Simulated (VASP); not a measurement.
# A VASP study of Cu2O (Cuprite) (PBEsol): structure first, properties next, part 3 of 7

What structure and properties does PBEsol give Cu2O (Cuprite), and how near are they to the measured ones? The start is a cell from a database of measured crystal structures.

VASP 6.6.1, plane waves and PAW; the level of theory is named at each step.

So far. Step 3 (Second relaxation): It ends with forces that vanish by symmetry and a pressure of -0.07 GPa. The volume moved by under 0.01 %: the run met its threshold at the first step. Step 4 (Density, ELF and potential (PBEsol)): In this run the pressure is -0.08 GPa, small enough to go on. The relaxed cell has a = 4.233 Å (conventional setting).

### 5. Bands along the symmetry lines (PBEsol)

Level of this step: PBEsol; plane waves and PAW (Cu, O) (VASP).

Levels along the symmetry lines show where the bands peak and cross; KPOINTS_OPT computes them in the converged potential.

INCAR reads:

```
SYSTEM = Cu2O
PREC = Accurate
ENCUT = 520
EDIFF = 1E-06
NELM = 100
ISMEAR = 0
SIGMA = 0.05
LREAL = .FALSE.
ALGO = Normal
GGA = PS
NBANDS = 44
LASPH = .TRUE.
LORBIT = 11
LWAVE = .FALSE.
LCHARG = .FALSE.
KPAR = 4
```

POSCAR reads:

```
Cu2O
1.0
    4.2328119204      0.0000000000      0.0000000000
    0.0000000000      4.2328119204      0.0000000000
    0.0000000000      0.0000000000      4.2328119204
Cu O
4 2
Direct
    0.2500000000      0.2500000000      0.2500000000
    0.2500000000      0.7500000000      0.7500000000
    0.7500000000      0.7500000000      0.2500000000
    0.7500000000      0.2500000000      0.7500000000
    0.0000000000      0.0000000000      0.0000000000
    0.5000000000      0.5000000000      0.5000000000
```

KPOINTS reads:

```
Automatic mesh
0
Gamma
5 5 5
0 0 0
```

KPOINTS_OPT reads:

```
Line mode
16
Line-mode
Reciprocal
  0.00000000   0.00000000   0.00000000 GAMMA
  0.00000000   0.50000000   0.00000000 X

  0.00000000   0.50000000   0.00000000 X
  0.50000000   0.50000000   0.00000000 M

  0.50000000   0.50000000   0.00000000 M
  0.00000000   0.00000000   0.00000000 GAMMA

  0.00000000   0.00000000   0.00000000 GAMMA
  0.50000000   0.50000000   0.50000000 R

  0.50000000   0.50000000   0.50000000 R
  0.00000000   0.50000000   0.00000000 X

  0.50000000   0.50000000   0.00000000 M
  0.50000000   0.50000000   0.50000000 R
```

Potentials, in the order of the species: Cu and O (PBE family, release 64).

Command:

```console
$ mpirun -np 4 vasp_std
```

Output:

```text
[... set-up lines as in an earlier step ...]
 entering main loop
       N       E                     dE             d eps       ncg     rms          rms(c)
DAV:   1     0.563877604154E+03    0.56388E+03   -0.23478E+04   892   0.201E+03
DAV:   2     0.686988343462E+02   -0.49518E+03   -0.45314E+03   880   0.411E+02
DAV:   3    -0.300892105323E+02   -0.98788E+02   -0.91873E+02   944   0.193E+02
DAV:   4    -0.362158288656E+02   -0.61266E+01   -0.60372E+01  1180   0.585E+01
DAV:   5    -0.362946519458E+02   -0.78823E-01   -0.78781E-01  1152   0.740E+00    0.194E+01
DAV:   6    -0.339285353430E+02    0.23661E+01   -0.44444E+01  1136   0.123E+02    0.134E+01
DAV:   7    -0.299768813056E+02    0.39517E+01   -0.12781E+01  1188   0.791E+01    0.280E+00
DAV:   8    -0.299953381441E+02   -0.18457E-01   -0.92240E-01  1220   0.586E+00    0.155E+00
DAV:   9    -0.299678224951E+02    0.27516E-01   -0.49524E-02  1132   0.257E+00    0.523E-01
DAV:  10    -0.299636078538E+02    0.42146E-02   -0.17792E-02  1232   0.196E+00    0.167E-01
DAV:  11    -0.299633932223E+02    0.21463E-03   -0.17458E-03  1276   0.488E-01    0.625E-02
DAV:  12    -0.299633277805E+02    0.65442E-04   -0.25850E-04  1168   0.168E-01    0.143E-02
DAV:  13    -0.299633285638E+02   -0.78329E-06   -0.47151E-05  1252   0.867E-02    0.616E-03
DAV:  14    -0.299633282586E+02    0.30515E-06   -0.44257E-06   908   0.308E-02
   1 F= -.29963328E+02 E0= -.29963328E+02  d E =-.798581E-16
 Start KPOINTS_OPT (optional k-point list driver)
k-point batch [1-10\96]
       N       E                     dE             ncg
DAV:   1     0.594317442925E+04    0.28087E+04      904
DAV:   2     0.123180745007E+04   -0.47114E+04      880
DAV:   3     0.385734220465E+03   -0.84607E+03      932
DAV:   4     0.334345882020E+03   -0.51388E+02     1164
DAV:   5     0.333641492622E+03   -0.70439E+00     1088
DAV:   6     0.333625247662E+03   -0.16245E-01     1152
DAV:   7     0.333624812290E+03   -0.43537E-03     1128
DAV:   8     0.333624791453E+03   -0.20837E-04     1040
DAV:   9     0.333624790732E+03   -0.72083E-06      736
[...]
k-point batch [91-96\96]
       N       E                     dE             ncg
DAV:   1     0.114270325035E+05   -0.83230E+04      532
DAV:   2     0.856675334642E+04   -0.28603E+04      528
DAV:   3     0.802751632116E+04   -0.53924E+03      564
DAV:   4     0.799856679560E+04   -0.28950E+02      704
DAV:   5     0.799814217819E+04   -0.42462E+00      640
DAV:   6     0.799813189575E+04   -0.10282E-01      672
DAV:   7     0.799813151288E+04   -0.38287E-03      648
DAV:   8     0.799813149316E+04   -0.19725E-04      580
DAV:   9     0.799813149202E+04   -0.11363E-05      488
DAV:  10     0.799813149191E+04   -0.11202E-06      360
```

The job ended after 23 s (4 MPI ranks of Intel Xeon 6975P-C (Granite Rapids), shared host; peak memory 0.79 GiB; 83 s of CPU time).

Parts of OUTCAR (step 5):

```text
   k-points           NKPTS =     10   k-points in BZ     NKDIM =     10   number of bands    NBANDS=     44

   NELECT =      56.0000    total number of electrons

 E-fermi :   5.1067

 k-point     1 :       0.0000    0.0000    0.0000
  band No.  band energies     occupation
    ...
     24       3.2141      2.00000
     25       3.2141      2.00000
     26       4.8264      2.00000
     27       4.8264      2.00000
     28       4.8264      2.00000
     29       5.3754      0.00000
     30       5.9402      0.00000
     31       5.9402      0.00000
     32      12.8456      0.00000
     33      12.8456      0.00000
    ...

  Total        0.0107435      0.0107435      0.0107435      0.0000000      0.0000000      0.0000000
  in kB        0.2269702      0.2269702      0.2269702      0.0000000      0.0000000      0.0000000
  external PRESSURE =       0.2269702 kB  Pullay stress =       0.0000000 kB

 POSITION                                       TOTAL-FORCE (eV/Angst)
 -----------------------------------------------------------------------------------
      1.05820      1.05820      1.05820        -0.000000     -0.000000      0.000000
      1.05820      3.17461      3.17461        -0.000000      0.000000     -0.000000
      3.17461      3.17461      1.05820         0.000000      0.000000     -0.000000
      3.17461      1.05820      3.17461        -0.000000     -0.000000      0.000000
      0.00000      0.00000      0.00000        -0.000000      0.000000     -0.000000
      2.11641      2.11641      2.11641        -0.000000     -0.000000     -0.000000
 -----------------------------------------------------------------------------------
    total drift:                               -0.000000      0.000000      0.000000

  FREE ENERGIE OF THE ION-ELECTRON SYSTEM (eV)
  ---------------------------------------------------
  free  energy   TOTEN  =       -29.9633282586 eV

  energy  without entropy=      -29.9633282586  energy(sigma->0) =      -29.96332826

[... 9 parts as in an earlier step ...]

[... 7 further parts left out ...]
```

Numbers from this step:

| Quantity | Value |
| --- | --- |
| SCF cycles | 14 |
| bands | 44 |
| Fermi energy | 5.107 eV |
| pressure | 0.02270 GPa |
| least gap on mesh and path | 0.5487 eV |
| least direct gap on mesh and path | 0.5490 eV |

The electronic bands at the labelled points (eV, zero at the valence-band top; v1 is the highest filled band, c1 the lowest empty one):

```csv
point,v4,v3,v2,v1,c1,c2,c3,c4
Γ,-1.61,0.00,0.00,0.00,0.55,1.11,1.11,8.02
0.47 of the way,-1.62,-1.33,-0.14,-0.14,1.02,1.95,2.50,7.18
X,-1.23,-1.23,-0.41,-0.41,2.28,2.28,4.18,4.18
0.47 of the way,-1.28,-1.28,-0.55,-0.55,2.26,2.26,3.90,3.90
M,-1.24,-1.24,-0.68,-0.68,1.88,1.88,3.87,3.87
0.53 of the way,-1.56,-1.25,-0.57,-0.26,1.39,2.46,3.04,5.63
Γ,-1.61,0.00,0.00,0.00,0.55,1.11,1.11,8.02
0.53 of the way,-1.48,-0.88,-0.88,-0.55,2.00,3.15,3.15,4.44
R,-1.03,-0.58,-0.58,-0.58,2.37,2.37,2.37,4.93
0.53 of the way,-1.36,-1.14,-0.69,-0.58,2.32,2.84,3.10,4.46
X,-1.23,-1.23,-0.41,-0.41,2.28,2.28,4.18,4.18
jump to M,-1.24,-1.24,-0.68,-0.68,1.88,1.88,3.87,3.87
0.47 of the way,-1.01,-1.01,-0.88,-0.62,1.68,3.34,3.34,3.36
R,-1.03,-0.58,-0.58,-0.58,2.37,2.37,2.37,4.93
```

Of the projections kept (Cu, O), the largest for each band there; the rest of the weight can lie on other orbitals:

```csv
point,v4,v3,v2,v1,c1,c2,c3,c4
Γ,Cu 1.00,Cu 0.86,Cu 0.86,Cu 0.86,Cu 0.87,Cu 1.00,Cu 1.00,Cu 0.63
X,Cu 0.83,Cu 0.83,Cu 0.87,Cu 0.87,Cu 0.64,Cu 0.64,Cu 1.00,Cu 1.00
M,Cu 0.84,Cu 0.84,Cu 0.87,Cu 0.87,Cu 0.88,Cu 0.88,Cu 0.51,Cu 0.51
Γ,Cu 1.00,Cu 0.86,Cu 0.86,Cu 0.86,Cu 0.87,Cu 1.00,Cu 1.00,Cu 0.63
R,Cu 0.97,Cu 0.92,Cu 0.92,Cu 0.92,Cu 0.54,Cu 0.54,Cu 0.54,Cu 0.63
X,Cu 0.83,Cu 0.83,Cu 0.87,Cu 0.87,Cu 0.64,Cu 0.64,Cu 1.00,Cu 1.00
```

The path finds the gap of the mesh within 0.02 eV, so the mesh comes close to both band edges.

### 6. Total and projected DOS (PBEsol)

A density of states needs more k-points than a total energy; ISMEAR = -5 takes tetrahedra, and LORBIT projects the states on the PAW spheres. The mesh is finer than in the run before.

Edit INCAR of step 5 so:

```diff
@@ -5,3 +5,3 @@
 NELM = 100
-ISMEAR = 0
+ISMEAR = -5
 SIGMA = 0.05
@@ -16 +16,2 @@
 KPAR = 4
+NEDOS = 2001
```

POSCAR is that of step 5.

KPOINTS reads:

```
Automatic mesh
0
Gamma
8 8 8
0 0 0
```

Command:

```console
$ mpirun -np 4 vasp_std
```

Output:

```text
[... set-up lines as in an earlier step ...]
 entering main loop
       N       E                     dE             d eps       ncg     rms          rms(c)
DAV:   1     0.560708568689E+03    0.56071E+03   -0.23646E+04  3088   0.202E+03
DAV:   2     0.647539009752E+02   -0.49595E+03   -0.45624E+03  3080   0.416E+02
DAV:   3    -0.305417008882E+02   -0.95296E+02   -0.88920E+02  3296   0.192E+02
DAV:   4    -0.362348272688E+02   -0.56931E+01   -0.56084E+01  4212   0.564E+01
DAV:   5    -0.362990790152E+02   -0.64252E-01   -0.64205E-01  3996   0.671E+00    0.194E+01
DAV:   6    -0.338887056942E+02    0.24104E+01   -0.43890E+01  4000   0.123E+02    0.134E+01
DAV:   7    -0.299802730530E+02    0.39084E+01   -0.12754E+01  4164   0.791E+01    0.280E+00
DAV:   8    -0.299991675265E+02   -0.18894E-01   -0.91534E-01  4196   0.581E+00    0.156E+00
DAV:   9    -0.299712898361E+02    0.27878E-01   -0.51268E-02  3852   0.258E+00    0.502E-01
DAV:  10    -0.299674395350E+02    0.38503E-02   -0.16671E-02  4268   0.186E+00    0.159E-01
DAV:  11    -0.299672594767E+02    0.18006E-03   -0.16101E-03  4548   0.481E-01    0.590E-02
DAV:  12    -0.299672036701E+02    0.55807E-04   -0.22908E-04  4268   0.159E-01    0.139E-02
DAV:  13    -0.299672046215E+02   -0.95144E-06   -0.43994E-05  4332   0.815E-02    0.584E-03
DAV:  14    -0.299672043508E+02    0.27073E-06   -0.39161E-06  2892   0.295E-02
   1 F= -.29967204E+02 E0= -.29967204E+02  d E =0.000000E+00
```

The job ended after 13 s (4 MPI ranks; peak memory 0.91 GiB; 42 s of CPU time).

From OUTCAR (step 6):

```text
   k-points           NKPTS =     35   k-points in BZ     NKDIM =     35   number of bands    NBANDS=     44

   NELECT =      56.0000    total number of electrons

 E-fermi :   4.8274

 k-point     1 :       0.0000    0.0000    0.0000
  band No.  band energies     occupation
    ...
     24       3.2123      2.00000
     25       3.2123      2.00000
     26       4.8236      2.00000
     27       4.8236      2.00000
     28       4.8236      2.00000
     29       5.3726      0.00000
     30       5.9403      0.00000
     31       5.9403      0.00000
     32      12.8442      0.00000
     33      12.8442      0.00000
    ...

  Total       -0.0137593     -0.0137593     -0.0137593      0.0000000      0.0000000      0.0000000
  in kB       -0.2906825     -0.2906825     -0.2906825      0.0000000      0.0000000      0.0000000
  external PRESSURE =      -0.2906825 kB  Pullay stress =       0.0000000 kB

 POSITION                                       TOTAL-FORCE (eV/Angst)
 -----------------------------------------------------------------------------------
      1.05820      1.05820      1.05820         0.000000      0.000000      0.000000
      1.05820      3.17461      3.17461        -0.000000     -0.000000      0.000000
      3.17461      3.17461      1.05820        -0.000000      0.000000     -0.000000
      3.17461      1.05820      3.17461         0.000000      0.000000     -0.000000
      0.00000      0.00000      0.00000         0.000000     -0.000000     -0.000000
      2.11641      2.11641      2.11641         0.000000     -0.000000     -0.000000
 -----------------------------------------------------------------------------------
    total drift:                               -0.000000      0.000000      0.000000

  FREE ENERGIE OF THE ION-ELECTRON SYSTEM (eV)
  ---------------------------------------------------
  free  energy   TOTEN  =       -29.9672043508 eV

  energy  without entropy=      -29.9672043508  energy(sigma->0) =      -29.96720435

[... 7 parts as in an earlier step ...]

[... 9 further parts left out ...]
```

Numbers from this step:

| Item | Value |
| --- | --- |
| irreducible k-points | 35 |
| free energy (TOTEN) | -29.97 eV |
| Fermi energy | 4.827 eV |
| pressure | -0.02907 GPa |
| gap on the k-mesh | 0.5490 eV |
| least direct gap on the k-mesh | 0.5490 eV |

The density of states has structure finer than the step of the table below, so its rows give means over 1 eV, whole bins alone (the curve runs from -12.0 to 7.38 eV). Peaks (eV: height): total -7.5: 15.4, -5.9: 12.7, -2.4: 34.2, -1.9: 35.4; Cu d -2.9: 9.18, -2.4: 31.4, -1.9: 33.8, -1.3: 8.63; O p -7.5: 6.67, -6.8: 2.23, -5.9: 6.49, -1.3: 1.29; Cu p -7.5: 0.308, -5.9: 1.54, -1.3: 0.304, 2.6: 0.614; Cu s -7.5: 1.81, -3.2: 0.398, -0.7: 1.03, 6.8: 0.368.

States under -12.0 eV and over 7.4 eV are left out. Density of states against energy, zero at the valence-band top; means over each step; values in states/eV/cell:

```csv
energy (eV),total,Cu d,O p,Cu p,Cu s
-9,0,0,0,0,0
-8,0.583,0.118,0.251,0.0135,0.0717
-7,5.47,1.22,2.45,0.155,0.546
-6,5.43,0.857,2.75,0.578,0.0834
-5,0.575,0.0770,0.306,0.0646,0.00965
-4,1.27,0.701,0.0484,0.0255,0.135
-3,8.02,6.55,0.0771,0.100,0.195
-2,22.8,21.3,0.269,0.131,0.0805
-1,6.35,4.86,0.640,0.115,0.331
0,1.43,1.02,0.178,0.0104,0.125
1,0.350,0.181,0.0325,0.00968,0.0266
2,2.40,0.700,0.298,0.270,0.181
3,2.73,0.557,0.497,0.481,0.0594
4,1.59,0.297,0.259,0.258,0.0893
5,1.45,0.244,0.166,0.193,0.201
6,1.71,0.210,0.111,0.257,0.298
```

The gap on this mesh is 0.55 eV. In the top eV of the valence band the largest shares in the PAW spheres are Cu d 73 %, O p 11 % and Cu s 8 %. The rest lies in smaller channels or between the spheres.

(Continued in part 4 of 7.)

[Lines on the potential files, build, host, timing and source positions are cut from VASP's logs without a mark.]

[Logs are printed without paths, hosts, clocks, repeated set-up lines and the standing remarks that a program may print on its own settings, such as how far it seeks lower states.]

[Hosts, paths, dates, database ids (printed as entryN), source tags and the programs' standing remarks are cut or masked in the printed files.]

[A measured line is paired with the nearest computed mode of its activity, which favours agreement.]

[In band tables of VASP the shares of atoms and orbitals are scaled to a sum of 1 inside the atoms' spheres.]
